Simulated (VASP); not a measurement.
A run of VASP 6.6.1 is set up as follows.

The input POSCAR:

```
GdBi2BrO4
1.0
    3.8958000000      0.0000000000      0.0000000000
    0.0000000000      3.8958000000      0.0000000000
    0.0000000000      0.0000000000      9.1720000000
O Br Gd Bi
4 1 1 2
Direct
    0.5000000000      0.0000000000      0.8470000000
    0.0000000000      0.5000000000      0.8470000000
    0.5000000000      0.0000000000      0.1530000000
    0.0000000000      0.5000000000      0.1530000000
    0.0000000000      0.0000000000      0.5000000000
    0.0000000000      0.0000000000      0.0000000000
    0.5000000000      0.5000000000      0.7265000000
    0.5000000000      0.5000000000      0.2735000000
```

The input INCAR.step1:

```
PREC     = Accurate       # precision mode
ENCUT    = 520            # plane-wave cutoff, eV
ISMEAR   = -1             # smearing method
SIGMA    = 0.1            # smearing width, eV
LREAL    = False          # projectors in reciprocal space
LASPH    = True           # aspherical terms in the spheres
NELM     = 150            # most SCF steps
ISPIN    = 2              # spin polarisation
MAGMOM   = 0 0 0 0 0 7 0 0 # initial moments
NUPDOWN  = 7.0            # fixed moment
LMAXMIX  = 6              # l up to which the mixer works
NBANDS   = 54             # bands
GGA      = PE             # functional
ALGO     = Normal         # electronic algorithm
EDIFF    = 1E-4           # SCF threshold, eV
LWAVE    = True           # write WAVECAR
LCHARG   = False          # write CHGCAR
```

INCAR.step2

```
PREC     = Accurate       # precision mode
ENCUT    = 520            # plane-wave cutoff, eV
EDIFF    = 1E-6           # SCF threshold, eV
ISMEAR   = -1             # smearing method
SIGMA    = 0.1            # smearing width, eV
LREAL    = False          # projectors in reciprocal space
LASPH    = True           # aspherical terms in the spheres
NELM     = 150            # most SCF steps
ALGO     = Normal         # electronic algorithm
ISIF     = 2              # what is computed and relaxed
LWAVE    = False          # write WAVECAR
LCHARG   = True           # write CHGCAR
ISPIN    = 2              # spin polarisation
MAGMOM   = 0 0 0 0 0 7 0 0 # initial moments
LORBIT   = 11             # projections on sites
NUPDOWN  = 7.0            # fixed moment
LMAXMIX  = 6              # l up to which the mixer works
METAGGA  = R2SCAN         # meta-GGA
LMIXTAU  = True         
LELF     = True           # ELF
LVHAR    = True         
NBANDS   = 54             # bands
ISTART   = 1
```

The input KPOINTS:

```
Automatic mesh
0
Gamma
  5 5 2
```

Potentials or basis: VASP PAW PBE potentials, release 64 (O, Br, Gd, Bi_d).

Launch:

```bash
$ cat potpaw_PBE.64/O/POTCAR potpaw_PBE.64/Br/POTCAR potpaw_PBE.64/Gd/POTCAR potpaw_PBE.64/Bi_d/POTCAR > POTCAR
$ cp INCAR.step1 INCAR
$ mpirun -np 1 vasp_std > vasp.out
$ cp INCAR.step2 INCAR
$ mpirun -np 1 vasp_std > vasp.out
```

Predict the largest force.

0.171 eV/Å.

Predict the pressure.

1.0 GPa.

Forces in eV/Å, atoms in the order of the input:
```
O    0.000  0.000 -0.110
O    0.000  0.000 -0.110
O    0.000  0.000  0.110
O    0.000  0.000  0.110
Br   0.000  0.000  0.000
Gd   0.000  0.000  0.000
Bi   0.000  0.000  0.171
Bi   0.000  0.000 -0.171
```

Caveat: the PAW data sets were made with another functional, which shifts forces and pressure a little; the total moment is fixed, so each spin has its own Fermi level; a cell with one magnetic atom can't hold antiferromagnetic order, which such compounds often take. The state reached can hang on the start; a lower one may exist.

The r2SCAN single point behind this (8 atoms in its input) took 12 min of wall time on one MPI rank of Intel Xeon Platinum 8488C (Sapphire Rapids). The host was shared with other jobs.
